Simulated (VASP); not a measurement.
# AlN in VASP 6.6.1, single-point calculation

INCAR

```
EDIFF = 1E-7
ISIF = 2
IBRION = -1
ENCUT = 520
LWAVE = .FALSE.
PREC = Accurate
NBANDS = 3
GGA = PE
ISMEAR = -1
NELM = 74
LASPH = .TRUE.
LREAL = .FALSE.
LCHARG = .FALSE.
NSW = 0
SIGMA = 0.02
```

KPOINTS

```
KPOINTS created by Atomic Simulation Environment
0
Gamma
10 10 10
0 0 0
```

POSCAR

```
Al N
 1.0000000000000000
     0.0000000000000000    2.1182377502000000    2.1848764830000000
     2.1182377502000000    0.0000000000000000    2.1848764830000000
     2.1182377502000000    2.1182377502000000    0.0000000000000000
 Al  N
   1   1
Cartesian
  0.0000000000000000  0.0000000000000000  0.0000000000000000
  3.1773566252999998  3.1773566252999998  3.2773147245000001
```

The recommended PBE PAW datasets give the neutral cell 8 valence electrons.

Command

```
mpirun -np 1 vasp_std
```

Problem. How does this run end, and what does it give?

Solution. VASP stopped before the first electronic step.

Standard output (part)

```
POSCAR found type information on POSCAR AlN
 POSCAR found :  2 types and       2 ions
 LDA part: xc-table for (Slater+PW92), standard interpolation
|     EEEEEEE  RRRRRR   RRRRRR   OOOOOOO  RRRRRR      ###     ###     ###     |
|     E        R     R  R     R  O     O  R     R     ###     ###     ###     |
|     E        R     R  R     R  O     O  R     R     ###     ###     ###     |
|     EEEEE    RRRRRR   RRRRRR   O     O  RRRRRR       #       #       #      |
|     E        R    R   R    R   O     O  R    R      ###     ###     ###     |
|     EEEEEEE  R     R  R     R  OOOOOOO  R     R     ###     ###     ###     |
|     The number of bands is not sufficient to hold all electrons. I am       |
|     sorry, but this calculation does not make sense. If you want to         |
|     calculate only selected states, you need to set either EFERMI or        |
|     EREF. EREF specifies around which energy states are supposed to be      |
|     calculated.                                                             |
|     I found NBANDS = 3, NELECT = 8.                                         |
|       ---->  I REFUSE TO CONTINUE WITH THIS SICK JOB ... BYE!!! <----       |
```

The fault: too few bands.

The VASP run behind this (2 atoms in its input) lasted 0.9 s of wall time on one MPI rank of Intel Xeon Platinum 8488C. The host was shared with other jobs.
